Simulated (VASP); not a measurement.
**ZnCu2SnS4: S into a neighbouring S vacancy**

Aim: the barrier for one hop in ZnCu2SnS4: S into a neighbouring S vacancy. The start is a cell from a database of measured crystal structures.

Main program and level: VASP 6.6.1; LDA, no spin polarisation; plane waves and PAW (Sn, Zn, Cu, S).

### Step 1. The host crystal

The structure is tetragonal, space group I-4 (No. 82). The conventional cell has a = 5.434 Å, b = 5.434 Å, c = 10.850 Å, α = 90.00°, β = 90.00°, γ = 90.00°. Nearest to Sn lie 4 S at 2.41 Å. Zn has 4 S at 2.33 Å nearest. Cu has 4 S at 2.33 Å nearest. Nearest to Cu lie 4 S at 2.33 Å. Nearest to S lie 1 Zn at 2.33 Å and 2 Cu at 2.33 Å and 1 Sn at 2.41 Å. Farther neighbours and most contacts between anions are not listed.

### Step 2. Relax the host

The later steps need the crystal at this functional's own lattice; a raised cutoff keeps the stress reliable while the cell changes.

INCAR reads:

```
SYSTEM = ZnCu2SnS4
PREC = Accurate
ENCUT = 390
EDIFF = 1E-06
NELM = 120
ISMEAR = 0
SIGMA = 0.1
LREAL = .FALSE.
ALGO = Normal
GGA = CA
NBANDS = 39
LASPH = .TRUE.
LORBIT = 11
LWAVE = .FALSE.
LCHARG = .FALSE.
KPAR = 3
IBRION = 2
NSW = 40
ISIF = 3
EDIFFG = -0.02
POTIM = 0.4
```

POSCAR reads:

```
ZnCu2SnS4
1.0
   -2.7171000000      2.7171000000      5.4248000000
    2.7171000000     -2.7171000000      5.4248000000
    2.7171000000      2.7171000000     -5.4248000000
Sn Zn Cu S
1 1 2 4
Direct
    0.5000000000      0.5000000000      0.0000000000
    0.2500000000      0.7500000000      0.5000000000
    0.7500000000      0.2500000000      0.5000000000
    0.0000000000      0.0000000000      0.0000000000
    0.6279900000      0.6283900000      0.5128000000
    0.8848100000      0.3720100000      0.0004000000
    0.1155900000      0.1151900000      0.4872000000
    0.3716100000      0.8844100000      0.9996000000
```

KPOINTS reads:

```
Automatic mesh
0
Gamma
5 5 5
0 0 0
```

Potentials, in the order of the species: Sn, Zn, Cu and S (LDA family, release 64).

Started as:

```sh
mpirun -np 3 vasp_std
```

The log of the run:

```text
[banner, memory and clock lines left out]
running    3 mpi-ranks, on    1 nodes
 distrk:  each k-point on    1 cores,    3 groups
 distr:  one band on    1 cores,    1 groups

 POSCAR found type information on POSCAR SnZnCuS
 POSCAR found :  4 types and       8 ions
 LDA part: xc-table for (Slater(with rela. corr.)+CA(PZ))
 , standard interpolation
 POSCAR, INCAR and KPOINTS ok, starting setup
 FFT: planning ... GRIDC
 FFT: planning ... GRID_SOFT
 FFT: planning ... GRID
 WAVECAR not read
 entering main loop
       N       E                     dE             d eps       ncg     rms          rms(c)
DAV:   1     0.484478194575E+03    0.48448E+03   -0.22366E+04  1638   0.144E+03
DAV:   2     0.281097206962E+02   -0.45637E+03   -0.43649E+03  1666   0.359E+02
DAV:   3    -0.367632402960E+02   -0.64873E+02   -0.63270E+02  2284   0.153E+02
DAV:   4    -0.406324605753E+02   -0.38692E+01   -0.38407E+01  2429   0.383E+01
DAV:   5    -0.407434359789E+02   -0.11098E+00   -0.11085E+00  2234   0.596E+00    0.167E+01
DAV:   6    -0.400738038377E+02    0.66963E+00   -0.34065E+01  2573   0.107E+02    0.120E+01
DAV:   7    -0.381899943960E+02    0.18838E+01   -0.10287E+01  2268   0.894E+01    0.776E+00
DAV:   8    -0.383712266108E+02   -0.18123E+00   -0.33982E+00  2444   0.219E+01    0.363E+00
DAV:   9    -0.382461227261E+02    0.12510E+00   -0.10148E+00  2197   0.207E+01    0.604E-01
DAV:  10    -0.382446489546E+02    0.14738E-02   -0.74540E-02  2477   0.526E+00    0.247E-01
DAV:  11    -0.382451495443E+02   -0.50059E-03   -0.94365E-03  2694   0.176E+00    0.172E-01
DAV:  12    -0.382451155901E+02    0.33954E-04   -0.98757E-04  2700   0.940E-01    0.670E-02
DAV:  13    -0.382450978794E+02    0.17711E-04   -0.28709E-04  2544   0.245E-01    0.432E-02
DAV:  14    -0.382450727352E+02    0.25144E-04   -0.11780E-04  2742   0.249E-01    0.149E-02
DAV:  15    -0.382450743511E+02   -0.16159E-05   -0.22195E-05  2422   0.599E-02    0.684E-03
DAV:  16    -0.382450744578E+02   -0.10668E-06   -0.50759E-07  1218   0.156E-02
   1 F= -.38245074E+02 E0= -.38244941E+02  d E =-.382451E+02
 curvature:   0.00 expect dE= 0.000E+00 dE for cont linesearch  0.000E+00
 trial: gam= 0.00000 g(F)=  0.727E-01 g(S)=  0.233E+00 ort = 0.000E+00 (trialstep = 0.100E+01)
 search vector abs. value=  0.305E+00
 bond charge predicted
       N       E                     dE             d eps       ncg     rms          rms(c)
DAV:   1    -0.414240157510E+02   -0.31789E+01   -0.46497E+01  2020   0.104E+02    0.157E+01
DAV:   2    -0.414471417954E+02   -0.23126E-01   -0.51271E+01  2030   0.143E+02    0.965E+00
DAV:   3    -0.384030910437E+02    0.30441E+01   -0.11086E+01  2205   0.107E+02    0.315E+00
DAV:   4    -0.385072979858E+02   -0.10421E+00   -0.42567E+00  2638   0.264E+01    0.279E+00
DAV:   5    -0.384353477304E+02    0.71950E-01   -0.76615E-01  2408   0.170E+01    0.115E+00
DAV:   6    -0.384293969025E+02    0.59508E-02   -0.68470E-02  2460   0.559E+00    0.710E-01
DAV:   7    -0.384260051707E+02    0.33917E-02   -0.28904E-02  2319   0.431E+00    0.207E-01
DAV:   8    -0.384255710258E+02    0.43414E-03   -0.59599E-03  2494   0.224E+00    0.132E-01
DAV:   9    -0.384254605307E+02    0.11050E-03   -0.16971E-03  2293   0.972E-01    0.976E-02
DAV:  10    -0.384254581116E+02    0.24190E-05   -0.56144E-04  2622   0.331E-01    0.338E-02
DAV:  11    -0.384254483864E+02    0.97252E-05   -0.11083E-04  2408   0.116E-01    0.177E-02
DAV:  12    -0.384254479408E+02    0.44559E-06   -0.21161E-05  2621   0.884E-02    0.993E-03
DAV:  13    -0.384254477396E+02    0.20120E-06   -0.35358E-06  1526   0.386E-02
   2 F= -.38425448E+02 E0= -.38425430E+02  d E =-.180373E+00
[...]
3 F= -.38429182E+02 E0= -.38429169E+02  d E =-.184107E+00
[...]
4 F= -.38477381E+02 E0= -.38477280E+02  d E =-.481994E-01
[...]
5 F= -.38485422E+02 E0= -.38485170E+02  d E =-.562404E-01
[...]
6 F= -.38485415E+02 E0= -.38485153E+02  d E =-.562338E-01
[...]
7 F= -.38486117E+02 E0= -.38485848E+02  d E =-.701289E-03
 trial-energy change:   -0.000701  1 .order   -0.000686   -0.000937   -0.000435
 step:   1.9375(harm=  2.1709)  dis= 0.00398  next Energy=   -38.486266 (dE=-0.850E-03)
 bond charge predicted
       N       E                     dE             d eps       ncg     rms          rms(c)
DAV:   1    -0.384871266759E+02   -0.10096E-02   -0.30834E-02  2381   0.222E+00    0.267E-01
DAV:   2    -0.384868129004E+02    0.31378E-03   -0.13366E-02  2164   0.253E+00    0.157E-01
DAV:   3    -0.384862960412E+02    0.51686E-03   -0.34953E-03  2261   0.146E+00    0.764E-02
DAV:   4    -0.384862705478E+02    0.25493E-04   -0.28288E-04  2452   0.163E-01    0.406E-02
DAV:   5    -0.384862548713E+02    0.15677E-04   -0.38265E-05  2516   0.166E-01    0.176E-02
DAV:   6    -0.384862534271E+02    0.14442E-05   -0.26732E-05  2583   0.149E-01    0.890E-03
DAV:   7    -0.384862522762E+02    0.11509E-05   -0.61772E-06  1680   0.927E-02    0.470E-03
DAV:   8    -0.384862521873E+02    0.88895E-07   -0.13258E-06  1203   0.144E-02
   8 F= -.38486252E+02 E0= -.38485979E+02  d E =-.836714E-03
 curvature:  -1.03 expect dE=-0.983E-04 dE for cont linesearch -0.769E-06
 trial: gam= 0.08562 g(F)=  0.173E-04 g(S)=  0.786E-04 ort = 0.246E-04 (trialstep = 0.132E+01)
 search vector abs. value=  0.106E-03
 reached required accuracy - stopping structural energy minimisation
```

Run time: 2.1 min. Hardware: 3 MPI ranks of Intel Xeon 6975P-C (Granite Rapids), shared host; peak memory 0.96 GiB; 6.3 min of CPU time.

The logs omit lines about the potential files and the build; timing stands in the text.

From OUTCAR (step 2):

```text
ion  position               nearest neighbor table
   1  0.500  0.500  0.000-   5 2.41   6 2.41   7 2.41   8 2.41
   2  0.250  0.750  0.500-   5 2.33   6 2.33   7 2.33   8 2.33
   3  0.750  0.250  0.500-   6 2.33   7 2.33   8 2.33   5 2.33
   4  0.000  0.000  0.000-   8 2.33   5 2.33   7 2.33   6 2.33
   5  0.628  0.628  0.513-   2 2.33   4 2.33   3 2.33   1 2.41
   6  0.885  0.372  0.000-   2 2.33   4 2.33   3 2.33   1 2.41
   7  0.116  0.115  0.487-   2 2.33   4 2.33   3 2.33   1 2.41
   8  0.372  0.884  1.000-   2 2.33   4 2.33   3 2.33   1 2.41

  LATTYP: Found a body centered tetragonal cell.
 ALAT       =     5.4342000000
 C/A-ratio  =     1.9965404291

 Subroutine GETGRP returns: Found  4 space group operations
 (whereof  4 operations were pure point group operations)

The static configuration has the point symmetry S_4 .

 Found     21 irreducible k-points:

   k-points           NKPTS =     21   k-points in BZ     NKDIM =     21   number of bands    NBANDS=     39

   dimension x,y,z NGX =    48 NGY =   48 NGZ =   48
   dimension x,y,z NGXF=    96 NGYF=   96 NGZF=   96

   ENCUT  =  390.0 eV  28.66 Ry    5.35 a.u.  10.70 10.70 10.70*2*pi/ulx,y,z

   NELECT =      62.0000    total number of electrons

 k-points in reciprocal lattice and weights: Automatic mesh
   0.00000000  0.00000000  0.00000000       0.008
   0.20000000  0.00000000  0.00000000       0.064
   0.40000000 -0.00000000  0.00000000       0.064
   0.20000000  0.20000000  0.00000000       0.064
   0.40000000  0.20000000  0.00000000       0.064
  -0.40000000 -0.20000000 -0.40000000       0.064
  -0.40000000  0.20000000 -0.00000000       0.064
   0.40000000 -0.20000000 -0.20000000       0.064
  -0.20000000  0.20000000  0.00000000       0.032
[...]
-0.40000000  0.40000000  0.40000000       0.032
  -0.40000000 -0.40000000  0.40000000       0.016

 average (electrostatic) potential at core
       1 -45.4355       2 -35.6762       3 -66.6131       4 -66.6314       5 -87.6438
       6 -87.6438       7 -87.6438       8 -87.6438

 E-fermi :   4.9748

 k-point     1 :       0.0000    0.0000    0.0000
  band No.  band energies     occupation
    ...
     27       2.8754      2.00000
     28       3.0828      2.00000
     29       4.8305      1.95883
     30       4.8305      1.95883
     31       4.8806      1.81761
     32       5.0534      0.26682
     33       6.6173      0.00000
     34       7.5578      0.00000
     35       8.4885      0.00000
     36       8.4885      0.00000
    ...

 k-point     2 :       0.2000    0.0000    0.0000
  band No.  band energies     occupation
    ...
     27       3.0540      2.00000
     28       3.2210      2.00000
     29       3.9673      2.00000
     30       4.4518      2.00000
     31       4.6999      1.99990
     32       5.9254      0.00000
     33       7.2203      0.00000
     34       7.8680      0.00000
     35       8.1727      0.00000
     36       8.3555      0.00000
    ...

 k-point     3 :       0.4000   -0.0000    0.0000
  band No.  band energies     occupation
    ...
     27       3.2283      2.00000
     28       3.4112      2.00000
     29       3.5917      2.00000
     30       3.7672      2.00000
     31       4.3417      2.00000
     32       6.4220      0.00000
     33       7.8627      0.00000
     34       7.9659      0.00000
     35       8.5633      0.00000
     36       9.0236      0.00000
    ...

  Total       -0.0902501     -0.0902501     -0.0011525      0.0000000      0.0000000      0.0000000
  in kB       -0.9591444     -0.9591444     -0.0122488      0.0000001      0.0000000      0.0000000
  external PRESSURE =      -0.6435125 kB  Pullay stress =       0.0000000 kB

  energy-cutoff  :      390.00
  volume of cell :      150.76
      direct lattice vectors                 reciprocal lattice vectors
    -2.662699780  2.662699780  5.315813247     0.000000000  0.187779337  0.094058985
     2.662699780 -2.662699780  5.315813247     0.187779337 -0.000000000  0.094058985
     2.662699780  2.662699780 -5.315813247     0.187779337  0.187779337  0.000000000

 POSITION                                       TOTAL-FORCE (eV/Angst)
 -----------------------------------------------------------------------------------
      0.00000      0.00000      5.31581        -0.000000      0.000000     -0.000000
      2.66270     -0.00000      2.65791        -0.000000      0.000000     -0.000000
      0.00000      2.66270      2.65791        -0.000000      0.000000     -0.000000
      0.00000      0.00000     -0.00000        -0.000000      0.000000      0.000000
      1.38806      1.43514      3.92929        -0.007647     -0.001145      0.007211
      1.22756      4.05076      1.38652         0.001145     -0.007647     -0.007211
      1.27464      1.22756     -1.38652         0.007647      0.001145      0.007211
      1.43514     -1.38806      6.70233        -0.001145      0.007647     -0.007211
 -----------------------------------------------------------------------------------
    total drift:                               -0.000002     -0.000003     -0.000002

  FREE ENERGIE OF THE ION-ELECTRON SYSTEM (eV)
  ---------------------------------------------------
  free  energy   TOTEN  =       -38.4862521873 eV

  energy  without entropy=      -38.4857060506  energy(sigma->0) =      -38.48597912

 reached required accuracy - stopping structural energy minimisation

 total charge
# of ion       s       p       d       tot
------------------------------------------
    1        1.346   1.673   0.324   3.343
    2        0.558   0.531   9.801  10.891
    3        0.407   0.443   9.260  10.109
    4        0.407   0.440   9.258  10.106
    5        1.327   2.384   0.000   3.711
    6        1.327   2.384   0.000   3.711
    7        1.327   2.384   0.000   3.711
    8        1.327   2.384   0.000   3.711
--------------------------------------------------
tot          8.028  12.622  28.643  49.293

[... 3 further parts left out ...]
```

CONTCAR:

```
ZnCu2SnS4
   1.00000000000000
    -2.6626997802806645    2.6626997802884489    5.3158132471812856
     2.6626997802806645   -2.6626997802884489    5.3158132471812856
     2.6626997802884489    2.6626997802806645   -5.3158132471812856
  Sn              Zn              Cu              S
     1     1     2     4
Direct
     0.5000000000000000    0.5000000000000000    0.0000000000000000
     0.2500000000000000    0.7500000000000000    0.5000000000000000
     0.7500000000000000    0.2500000000000000    0.5000000000000000
     0.0000000000000000    0.0000000000000000    0.0000000000000000
     0.6390750471048674    0.6302336904797977    0.5301382731512617
     0.8910632260463941    0.3609249528951327    0.9911586433749232
     0.1000954173285291    0.1089367739536059    0.4698617268487384
     0.3697663095202023    0.8999045826714707    0.0088413566250767
```

This run has no spin polarisation, so a moment on Cu, if there is one, isn't seen. The gap is read on the k-mesh alone, so it is an upper bound where the band edges lie off the mesh. The gap is under twice the smearing width, so the edge states are partly filled and the run can't tell a small gap from a semimetal. The data set Sn keeps the semicore shell frozen, which is cheaper and a little less accurate. The run keeps the 4 symmetry operations of its start, so it cannot find a distortion of lower symmetry.

Step by step:

```csv
step,energy less that of the first step (eV),largest force (eV/Å),pressure (GPa),volume (Å³)
1,0.0000,0.6860,-4.01,160.20
2,-0.1804,0.6072,0.36,151.08
3,-0.1841,0.5899,1.06,149.73
4,-0.2323,0.2182,0.47,150.10
5,-0.2403,0.0629,0.17,150.32
6,-0.2403,0.0643,0.11,150.33
7,-0.2410,0.0305,0.04,150.59
8,-0.2412,0.0106,-0.06,150.76
```

```csv
"conventional cell, symmetrised",before,after,change
a (Å),5.434,5.325,-2.0 %
b (Å),5.434,5.325,-2.0 %
c (Å),10.850,10.632,-2.0 %
volume (Å³/atom),20.02,18.84,-5.9 %
```

The atoms that moved most (Å, as changes of fractional coordinates times the final cell):

```csv
atom,dx,dy,dz,length
S6,-0.071,0.022,0.023,0.078
S5,0.022,0.071,-0.023,0.078
S8,0.071,-0.022,0.023,0.078
S7,-0.022,-0.071,-0.023,0.078
```

The relaxed structure:

```xyz
8
Lattice="-2.6627 2.6627 5.3158 2.6627 -2.6627 5.3158 2.6627 2.6627 -5.3158" Properties=species:S:1:pos:R:3 pbc="T T T"
Sn    0.0000    0.0000    5.3158
Zn    2.6627    0.0000    2.6579
Cu    0.0000    2.6627    2.6579
Cu    0.0000    0.0000    0.0000
S     1.3881    1.4351    3.9293
S    -1.4351    1.3881    6.7023
S     1.2746    1.2276   -1.3865
S     4.0978    1.2746    1.3865
```

This step gave:

```yaml
electronic_cycles: 79
electrons: 62
free_energy_toten: -38.49 eV
energy_at_zero_smearing: -38.49 eV
fermi_energy: 4.975 eV
labelled_metallic_from_the_levels_on_this_mesh: no
gap_on_the_k_mesh: 0.1728 eV
least_direct_gap_on_the_k_mesh: 0.1728 eV
```

The run ended after 8 ionic steps, 0.241 eV below its first step, once forces and stress met EDIFFG = -0.02.

(Part 1 of 4 ends here.)

[Lines on the potential files, build, host, timing and source positions are cut from VASP's logs without a mark.]

[Logs are printed without paths, hosts, clocks, repeated set-up lines and the standing remarks that a program may print on its own settings, such as how far it seeks lower states.]

[Hosts, paths, dates, database ids (printed as entryN), source tags and the programs' standing remarks are cut or masked in the printed files.]

[Runs that stopped without an error message from VASP are left out.]
